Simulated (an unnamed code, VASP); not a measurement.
# PtSe2 (Sudovikovite) in two plane-wave programs

One calculation is typed for both programs; each brings its own data sets. How far apart do they land? Of the first pair: The structure shown is the start of the unnamed-code relaxation below; VASP solves that cell, so the two are compared at the walk's first step.

Method: plane waves, with VASP 6.6.1 beside it; PBE with D3(BJ), in the unnamed code.

### 1. Starting point

The structure is trigonal, space group P-3m1 (No. 164). The conventional cell has a = 3.792 Å, b = 3.792 Å, c = 4.626 Å, α = 90.00°, β = 90.00°, γ = 120.00°. Se has 3 Pt at 2.52 Å nearest. Nearest to Pt lie 6 Se at 2.52 Å. Farther neighbours and most contacts between anions are not listed.

### 2. The unnamed code: relaxation, PBE with D3(BJ)

The unnamed code runs on its PAW soft_1 files.

The two programs are compared at the cell with which this relaxation starts, whose forces are those of its first step.

The input, input.yaml:

```yaml
crystal:
  lattice:
    - [3.7924423922, 0.0, 0.0]
    - [-1.8962211961, 3.284351454, 0.0]
    - [0.0, 0.0, 4.6256165278]
  atoms:
    - { symbol: Se, position: [0.3333333333, 0.6666666667, 0.2694195212] }
    - { symbol: Se, position: [0.6666666667, 0.3333333333, 0.7305804788] }
    - { symbol: Pt, position: [0.0, 0.0, 0.0] }
kpoints:
  mp_grid: { grid: [15, 15, 10] }
hamiltonian:
  xc: pbe
  dispersion: d3bj
  pseudopotentials: { kind: paw, paw: { folder: soft_1 } }
scf:
  occupations: { method: methfessel_paxton, width: 0.2 }
output:
  forces: true
  stress: true
  eigenvalues: true
relax:
  adjacent_minimum: "off"
  f_tol: 0.001
  max_steps: 60
  cell: { stress_tol: 0.01, fix: [c, angles] }
```

Launch:

```
dft run input.yaml --threads 4 --pin off --max-ram 10240MiB --backend cpu --events-out ev --progress --plain --runs-dir out
```

Numbers of over 12 decimals in the logs are rounded to 6 here.

The log of the run:

```text
Warning: crystal.symmetry: narrowed to the stabiliser of the fixed cell quantities (relax.cell.fix) — unitary ops 12 → 4. The narrowing is safe, since a smaller group never makes results wrong: the run goes on under it, on as many k-points as the starting group would need, or more. Excluded: 8 operations that would move a fixed cell quantity at a test strain (relax.cell.fix fixes c, alpha, beta, gamma). The cell can leave their symmetry as it relaxes.
Engine: dft, x86_64-unknown-linux-gnu
Pseudopotentials: kind: paw
Pseudopotential: Se, paw, valence charge 16, recommended cutoff 420 eV (normal), soft_1/Se.paw
Pseudopotential: Pt, paw, valence charge 18, recommended cutoff 420 eV (normal), soft_1/Pt.paw
Functional definition: PBE
  parameter kappa = 0.804
  parameter beta = 0.066725
  exchange = pbe_x(kappa = kappa, mu = beta*pi^2/3)
  correlation = pbe_c(beta = beta)
Crystal: 3 atoms, lattice volume = 57.615 Å³
Basis set: ecut = 420 eV, 1131 PW (Γ), exchange–correlation on 54×54×64 points (8 copies of the dense FFT grid, shifted against one another)
Bands: 30, of which v1, the nominal top of the filled ones, is band 25 counted from 1 (24 counted from 0)
Symmetry: 4 space group operations
k-points: 608 of 2250
Non-local potential: Se, projectors of the file, l = 0: 2, l = 1: 2, l = 2: 3, l = 3: 1
Non-local potential: Pt, projectors of the file, l = 0: 3, l = 1: 2, l = 2: 2, l = 3: 1
PAW form: soft (Blöchl's): semilocal exchange-correlation on the pseudo side does not see the compensation charge
PAW one-centre angular grid: Se, 590 points (default); XC on 64 Gauss nodes
PAW one-centre angular grid: Pt, 590 points (default); XC on 64 Gauss nodes
Initial density: superposition of atomic densities (chi_scale 0.1, normalization cell, long waves kept (reshape's long-wave potential 0.00 eV rms))
Initial wavefunctions: pseudopotential atomic-orbital guess
Functional: x = pbe(κ = 0.804, μ = 0.219515), c = pbe(β = 0.066725)
SCF iter   1: F=—  HF=-23465.561763 eV  |F-HF|=—  |Δ(HF+E_count)|=         —  Δρ=4.84e-2  dr2=6.51e-1  ethr=3.10e-3  ⟨swp⟩=4.9  Hψ=66074  notcnv=0
preconditioner: auto → Kerker (q_TF=auto, 2.665 Å⁻¹)  [metal: Δε(μ)=0.021 eV  Ē_g=10.157 eV  σ=0.200 eV  W_gap=0.09  n_scr=20 (ndim 8)  ℏωp=22.9 eV  f_vac=0.004  D(μ)=0.62/eV (n_scr^D=2)]
SCF iter   2: F=—  HF=-23465.465975 eV  |F-HF|=—  |Δ(HF+E_count)|=   9.58e-2  S|Δr|=    0.00e0  Δρ=2.50e-2  dr2=2.01e-1  ethr=1.30e-3  ⟨swp⟩=2.0  Hψ=25700  notcnv=0  defer=201
SCF iter   3: F=—  HF=-23465.432655 eV  |F-HF|=—  |Δ(HF+E_count)|=   3.33e-2  S|Δr|=    0.00e0  Δρ=8.19e-3  dr2=2.98e-2  ethr=4.02e-4  ⟨swp⟩=2.0  Hψ=20450  notcnv=0  defer=201
SCF iter   4: F=—  HF=-23465.428425 eV  |F-HF|=—  |Δ(HF+E_count)|=   4.23e-3  S|Δr|=    0.00e0  Δρ=1.42e-3  dr2=2.48e-3  ethr=5.96e-5  ⟨swp⟩=3.0  Hψ=35394  notcnv=0  defer=201
SCF iter   5: F=—  HF=-23465.428361 eV  |F-HF|=—  |Δ(HF+E_count)|=   6.40e-5  S|Δr|=    0.00e0  Δρ=7.35e-4  dr2=5.93e-4  ethr=4.97e-6  ⟨swp⟩=2.0  Hψ=30796  notcnv=0  defer=201
SCF iter   6: F=—  HF=-23465.428236 eV  |F-HF|=—  |Δ(HF+E_count)|=   1.25e-4  S|Δr|=    0.00e0  Δρ=2.69e-4  dr2=7.12e-5  ethr=1.19e-6  ⟨swp⟩=2.0  Hψ=30822  notcnv=0  defer=201
SCF iter   7: F=—  HF=-23465.428248 eV  |F-HF|=—  |Δ(HF+E_count)|=   1.20e-5  S|Δr|=    0.00e0  Δρ=6.06e-5  dr2=2.64e-6  ethr=1.42e-7  ⟨swp⟩=2.0  Hψ=24954  notcnv=0  defer=201
SCF iter   8: F=—  HF=-23465.428248 eV  |F-HF|=—  |Δ(HF+E_count)|=   6.76e-7  S|Δr|=    0.00e0  Δρ=2.53e-5  dr2=5.22e-7  ethr=5.28e-9  ⟨swp⟩=2.0  Hψ=31305  notcnv=0  defer=201
SCF iter   9: F=-23465.428249 eV  HF=-23465.428249 eV  |F-HF|=3.68e-9  |Δ(HF+E_count)|=   1.53e-7  S|Δr|=    0.00e0  Δρ=9.21e-6  dr2=6.63e-8  ethr=2.00e-10  ⟨swp⟩=4.8  Hψ=80668  notcnv=0
the search or the solves at the SCF's close seem to have found levels that the self-consistency loop had missed (the run counts 2). By its estimate they hold under 1e-12 electrons; where the run keeps them, the occupations were computed again with them
SCF 1 converged in 9 iterations: F = -23465.428249 eV  dr2 = 6.63e-8
  greatest PAW one-centre occupation: 1.000 electrons in one spin orbital (limit 2), on the Pt atom at site 2 (counted from 0), in its partial waves of l = 0
relax step   1: F+E_penalty+E_count = -23465.42824863 eV  Δ(F+E_penalty+E_count) = +0.000e0 eV  max|allowed force component| = 1.033e-1 eV/Å  Δτ_max = 0.0000 Å  P = +1.646 GPa  Ω = 57.615 Å³  fix = [c, alpha, beta, gamma]  reactions: c +2.976 GPa; alpha +0.000, beta -0.000, gamma -0.000 GPa/rad  (9 SCF iters, dr2 threshold 1.00e-7 eV, accepted)
[...]
relax step   3: F+E_penalty+E_count = -23465.42938603 eV  Δ(F+E_penalty+E_count) = -6.675e-4 eV  max|allowed force component| = 4.482e-3 eV/Å  Δτ_max = 0.0067 Å  P = +0.720 GPa  Ω = 57.887 Å³  energy of the carried Pulay correction = -7.754e-5 eV  fix = [c, alpha, beta, gamma]  reactions: c +2.295 GPa; alpha -0.000, beta +0.000, gamma +0.000 GPa/rad  (4 SCF iters, dr2 threshold 3.00e-7 eV, accepted)
[...]
relax step   4: F+E_penalty+E_count = -23465.42939475 eV  Δ(F+E_penalty+E_count) = -8.719e-6 eV  max|allowed force component| = 2.065e-3 eV/Å  Δτ_max = 0.0003 Å  P = +0.730 GPa  Ω = 57.877 Å³  energy of the carried Pulay correction = -7.465e-5 eV  fix = [c, alpha, beta, gamma]  reactions: c +2.295 GPa; alpha +0.000, beta -0.000, gamma -0.000 GPa/rad  (3 SCF iters, dr2 threshold 1.15e-8 eV, accepted)
[...]
relax step   5: F+E_penalty+E_count = -23465.42940708 eV  Δ(F+E_penalty+E_count) = -1.233e-5 eV  max|allowed force component| = 2.340e-4 eV/Å  Δτ_max = 0.0004 Å  P = +0.770 GPa  Ω = 57.852 Å³  energy of the carried Pulay correction = -6.758e-5 eV  fix = [c, alpha, beta, gamma]  reactions: c +2.312 GPa; alpha +0.000, beta -0.000, gamma +0.000 GPa/rad  (4 SCF iters, dr2 threshold 6.99e-9 eV, accepted)
[...]
relax step   6: F+E_penalty+E_count = -23465.42947849 eV  Δ(F+E_penalty+E_count) = -7.141e-5 eV  max|allowed force component| = 1.946e-4 eV/Å  Δτ_max = 0.0000 Å  P = +0.769 GPa  Ω = 57.852 Å³  fix = [c, alpha, beta, gamma]  reactions: c +2.307 GPa; alpha -0.000, beta +0.000, gamma -0.000 GPa/rad  stress off target by 5.03e-4 GPa on what of the cell is left free  SCF on the basis re-selected at this cell (its energy is not comparable with the rows above)  (6 SCF iters)
basis re-selected at this cell: Δ(F+E_penalty+E_count) = -7.141e-5 eV, ΔP = -0.001 GPa vs the last step (what re-selecting the basis moved, of the pressure what is left beyond the Pulay correction that the steps carried, after the strain that the cell walked since its last selection, with what the two solves' SCF thresholds leave and, on support functions, any second-order correction that the steps lacked; it is no m [...]
SCF converged after 6 iterations
Stability not checked: this state was not tested for a lower state beside it, because cold or Methfessel-Paxton smearing, or corrected tetrahedra, fill the levels in a way that the test cannot read (fill_not_monotonic; see scf.lower_state_search)
Free energy (F): -23465.429478 eV
Harris-Foulkes:  -23465.429478 eV  (|F-HF|=3.64e-12)
Internal energy: -23465.430582 eV  (E = F + TS)
E sigma→0 (E₀):  -23465.429754 eV
Entropy (-TS):   0.001103 eV (0.368 meV/atom)
Fermi energy:    13.779005 eV
--- Per-component energies (eV) ---
  E_band       = -930.886485
  E_kinetic    = 818.565901
  E_local      = -6714.274544  (includes V_loc(G=0)·N_el)
  E_nonlocal   = -503.845636
  E_hartree    = 3308.760303
  E_xc         = -403.391434
  E_vxc        = -453.428047  (∫ρ·V_xc dr)
  E_paw        = -13744.724861  (= ΣΔE_a)
  E_vpaw       = -695.425136  (= ΣTr[D̂ρ^β])
  E_aug_tail   = 0.000351  (compensation charges beyond the density's cutoff)
  E_ewald      = -6225.008340
  E_disp       = -1.512320  (pairwise vdW)
  E_smearing   = 0.001103  (= −TS)
  E_closure    = -0.000000  (closes the sum)
  Σ components = -23465.429478   (vs F -23465.429478, Δ=0.00e0)
--- Forces (eV/Å), atoms counted from 1 ---
  atom   1  Se    -0.00000000     0.00000000     0.00019458
  atom   2  Se     0.00000000    -0.00000000    -0.00019458
  atom   3  Pt     0.00000000     0.00000000     0.00000000
  max |Σ_I F_I| component: 2.71e-20 eV/Å
--- Stress (GPa, compression-positive) ---
       -0.000503       0.000000      -0.000000
        0.000000      -0.000503       0.000000
       -0.000000       0.000000       2.306520
  P = ⅓ Tr σ = 0.7685 GPa (7.685 kbar)
--- Band table (eV; the first three rows and the last of 608) ---
  k-point 0: bands = [... 21 lower, 11.4179, 12.7443, 12.7443, 14.6821, 14.6821, 14.7160, 16.9666, 17.9149, ... 1 higher]
  k-point 1: bands = [... 21 lower, 11.4133, 12.6328, 12.6328, 14.3875, 14.8385, 14.8385, 17.0656, 18.2537, ... 1 higher]
  k-point 2: bands = [... 21 lower, 11.3932, 12.3839, 12.3839, 13.6528, 15.2173, 15.2173, 17.4244, 18.9416, ... 1 higher]
  k-point 607: bands = [... 21 lower, 10.1377, 10.5535, 10.6878, 10.9330, 14.7029, 16.2837, 18.8029, 19.6430, ... 1 higher]
--- Relaxed structure (5 steps of the walk, 5 accepted, 1 SCFs on fresh bases) ---
  F+E_penalty+E_count = -23465.42947849 eV   max|allowed force component| = 1.946e-4 eV/Å   (the final SCF, on the basis selected at the relaxed cell)
  cell:  # Å, volume = 57.8521 Å³
    - [3.800228, -8.100086038506975e-19, 0]
    - [-1.900114, 3.291094, 0]
    - [0, 0, 4.6256165278]
  atoms:
    - { symbol: Se, position: [0.333333, 0.666667, 0.270483] }
    - { symbol: Se, position: [0.666667, 0.333333, 0.729517] }
    - { symbol: Pt, position: [0, 0, 0] }
```

The job ended after 3.2 min (4 threads of Intel Xeon at 2.50GHz (Skylake/Cascade Lake), shared host; peak memory 1 GiB).

### 3. VASP: single point, PBE with D3(BJ), start cell, pair 1

The same cell, functional, mesh and smearing now go to VASP, with its own data sets.

Lines of VASP's logs that name or quote its potential files are left out.

The input, INCAR:

```
SYSTEM = PtSe2
PREC = Accurate
ENCUT = 400
EDIFF = 1E-06
NELM = 120
ISMEAR = 1
SIGMA = 0.2
LREAL = .FALSE.
ALGO = Normal
GGA = PE
IVDW = 12
NBANDS = 17
LASPH = .TRUE.
LORBIT = 11
LWAVE = .FALSE.
LCHARG = .FALSE.
ISIF = 2
GGA_COMPAT = .FALSE.
KPAR = 2
```

The input, POSCAR:

```
PtSe2
1.0
    3.7924420000      0.0000000000      0.0000000000
   -1.8962210000      3.2843510000      0.0000000000
    0.0000000000      0.0000000000      4.6256170000
Se Pt
2 1
Direct
    0.3333334348      0.6666668696      0.2694194093
    0.6666667174      0.3333334348      0.7305803745
    0.0000000000      0.0000000000      0.0000000000
```

The input, KPOINTS:

```
Automatic mesh
0
Gamma
15 15 10
0 0 0
```

PAW data sets: Se and Pt (PBE family, release 64).

Launch:

```
mpirun -np 2 vasp_std
```

The log of the run:

```text
[banner, memory and clock lines left out]
running    2 mpi-ranks, on    1 nodes
 distrk:  each k-point on    1 cores,    2 groups
 distr:  one band on    1 cores,    1 groups

 POSCAR found type information on POSCAR SePt
 POSCAR found :  2 types and       3 ions
 LDA part: xc-table for (Slater+PW92), standard interpolation
 POSCAR, INCAR and KPOINTS ok, starting setup
 FFT: planning ... GRIDC
 FFT: planning ... GRID_SOFT
 FFT: planning ... GRID
 WAVECAR not read
 entering main loop
       N       E                     dE             d eps       ncg     rms          rms(c)
DAV:   1     0.920559588847E+02    0.92056E+02   -0.88238E+03  8396   0.921E+02
DAV:   2    -0.110904368015E+02   -0.10315E+03   -0.10019E+03 10286   0.197E+02
DAV:   3    -0.148113089817E+02   -0.37209E+01   -0.36922E+01  9646   0.383E+01
DAV:   4    -0.148357862167E+02   -0.24477E-01   -0.24468E-01 10388   0.340E+00
DAV:   5    -0.148360205040E+02   -0.23429E-03   -0.23428E-03 10132   0.318E-01    0.123E+01
DAV:   6    -0.143474243244E+02    0.48860E+00   -0.45302E+00  8234   0.189E+01    0.789E+00
DAV:   7    -0.141458240232E+02    0.20160E+00   -0.83953E-01  8234   0.895E+00    0.390E+00
DAV:   8    -0.141322476033E+02    0.13576E-01   -0.52929E-02  8901   0.160E+00    0.814E-01
DAV:   9    -0.141298045807E+02    0.24430E-02   -0.76846E-03  9490   0.841E-01    0.185E-01
DAV:  10    -0.141299248548E+02   -0.12027E-03   -0.11408E-03  9486   0.209E-01    0.384E-02
DAV:  11    -0.141299282346E+02   -0.33799E-05   -0.38214E-05 10640   0.510E-02    0.255E-02
DAV:  12    -0.141299278092E+02    0.42547E-06   -0.60901E-06  8821   0.185E-02
   1 F= -.15647970E+02 E0= -.15648295E+02  d E =0.973667E-03
```

Hardware: 2 MPI ranks of Intel Xeon 6975P-C (Granite Rapids), shared host.

From OUTCAR (step 3):

```text
ion  position               nearest neighbor table
   1  0.333  0.667  0.269-   3 2.52   3 2.52   3 2.52
   2  0.667  0.333  0.731-   3 2.52   3 2.52   3 2.52
   3  0.000  0.000  0.000-   1 2.52   1 2.52   2 2.52   1 2.52   2 2.52   2 2.52

  LATTYP: Found a hexagonal cell.
 ALAT       =     3.7924420000
 C/A-ratio  =     1.2196935378

 Subroutine GETGRP returns: Found 12 space group operations
 (whereof 12 operations were pure point group operations)

The static configuration has the point symmetry D_3d.

 Found    238 irreducible k-points:

   k-points           NKPTS =    238   k-points in BZ     NKDIM =    238   number of bands    NBANDS=     17

   dimension x,y,z NGX =    28 NGY =   28 NGZ =   30
   dimension x,y,z NGXF=    56 NGYF=   56 NGZF=   60

   ENCUT  =  400.0 eV  29.40 Ry    5.42 a.u.   6.18  6.18  7.54*2*pi/ulx,y,z

   NELECT =      22.0000    total number of electrons

 k-points in reciprocal lattice and weights: Automatic mesh
   0.00000000  0.00000000  0.00000000       0.000
   0.06666667 -0.00000000  0.00000000       0.003
   0.13333333  0.00000000  0.00000000       0.003
   0.20000000  0.00000000  0.00000000       0.003
   0.26666667  0.00000000  0.00000000       0.003
   0.33333333 -0.00000000  0.00000000       0.003
   0.40000000  0.00000000  0.00000000       0.003
   0.46666667 -0.00000000  0.00000000       0.003
   0.06666667  0.06666667  0.00000000       0.003
[...]
0.33333333  0.26666667  0.50000000       0.005
   0.33333333  0.33333333  0.50000000       0.001

 average (electrostatic) potential at core
       1 -52.2516       2 -52.2516       3 -67.9414

 E-fermi :   7.0707

 k-point     1 :       0.0000    0.0000    0.0000
  band No.  band energies     occupation
    ...
      6       3.2752      2.00000
      7       3.2752      2.00000
      8       4.6916      2.00000
      9       6.0212      2.00000
     10       6.0212      2.00000
     11       7.9994     -0.00000
     12       7.9994     -0.00000
     13       8.0164     -0.00000
     14      10.2231     -0.00000
     15      11.2480      0.00000
    ...

 k-point     2 :       0.0667   -0.0000    0.0000
  band No.  band energies     occupation
    ...
      6       3.2130      2.00000
      7       3.2392      2.00000
      8       4.5703      2.00000
      9       5.7891      2.00000
     10       5.9181      2.00000
     11       7.3593     -0.06019
     12       8.0986     -0.00000
     13       8.5601     -0.00000
     14      10.5268     -0.00000
     15      11.5366      0.00000
    ...

 k-point     3 :       0.1333    0.0000    0.0000
  band No.  band energies     occupation
    ...
      7       3.1447      2.00000
      8       4.2034      2.00000
      9       5.3979      2.00000
     10       5.6482      2.00000
     11       6.7513      2.04639
     12       8.3559     -0.00000
     13       8.8431     -0.00000
     14      11.2325      0.00000
     15      12.2197      0.00000
     16      13.7868      0.00000
    ...

 Edisp (eV)   -1.51804

  Total       0.34109     0.34109     1.05609     0.00000     0.00000     0.00000
  in kB       9.48519     9.48519    29.36785     0.00000     0.00000     0.00000
  external pressure =       16.11 kB  Pullay stress =        0.00 kB

  energy-cutoff  :      400.00
  volume of cell :       57.62
      direct lattice vectors                 reciprocal lattice vectors
     3.792442000  0.000000000  0.000000000     0.263682345  0.152237078  0.000000000
    -1.896221000  3.284351000  0.000000000     0.000000000  0.304474156  0.000000000
     0.000000000  0.000000000  4.625617000     0.000000000  0.000000000  0.216187376

 POSITION                                       TOTAL-FORCE (eV/Angst)
 -----------------------------------------------------------------------------------
     -0.00000      2.18957      1.24623         0.000000      0.000000      0.110089
      1.89622      1.09478      3.37939        -0.000000      0.000000     -0.110089
      0.00000      0.00000      0.00000        -0.000000      0.000000      0.000000
 -----------------------------------------------------------------------------------
    total drift:                                0.000000     -0.000306      0.000324

  FREE ENERGIE OF THE ION-ELECTRON SYSTEM (eV)
  ---------------------------------------------------
  free  energy   TOTEN  =       -15.6479704641 eV

  energy  without entropy=      -15.6489441313  energy(sigma->0) =      -15.64829502

 total charge
# of ion       s       p       d       tot
------------------------------------------
    1        1.490   2.217   0.076   3.783
    2        1.490   2.217   0.076   3.783
    3        0.678   0.679   8.041   9.398
--------------------------------------------------
tot          3.658   5.114   8.194  16.965

[... 3 further parts left out ...]
```

The run ends at a pressure of 1.61 GPa, with forces up to 0.11 eV/Å.

### 4. Comparison

Known differences besides the potentials themselves: the data sets hold 50 valence electrons in the unnamed code (on its PAW soft_1 files) and 22 in VASP; the cutoff is 420 eV in the unnamed code and 400 eV in VASP. Total energies have different zeros and are not compared.

Forces (eV/Å; atoms numbered as in POSCAR):

```tsv
atom	unnamed code x, y, z	VASP x, y, z
Se1	0.000, 0.000, 0.103	0.000, 0.000, 0.110
Se2	0.000, 0.000, -0.103	0.000, 0.000, -0.110
Pt3	0.000, 0.000, 0.000	0.000, 0.000, 0.000
```

The forces differ by 3.2 meV/Å r.m.s., which is 6.2 % of the r.m.s. force of 0.052 eV/Å (both taken over all components).

### 5. The unnamed code: relaxation, PBE with D3(BJ)

This run makes the geometry at which the two programs are then compared. The cell compared in this pair holds 57.85 Å³, against 57.62 Å³ for the pair before.

The structure compared here is the end of the unnamed-code relaxation.

This is the run of step 2 again, met here at its other cell.

(Part 1 of 2 ends here.)

[Lines on the potential files, build, host, timing and source positions are cut from VASP's logs without a mark.]

[Logs are printed without paths, hosts, clocks, repeated set-up lines and the standing remarks that a program may print on its own settings, such as how far it seeks lower states.]

[Hosts, paths, dates, database ids (printed as entryN), source tags and the programs' standing remarks are cut or masked in the printed files.]

[VASP runs that did not converge can be left out without a line of their own.]
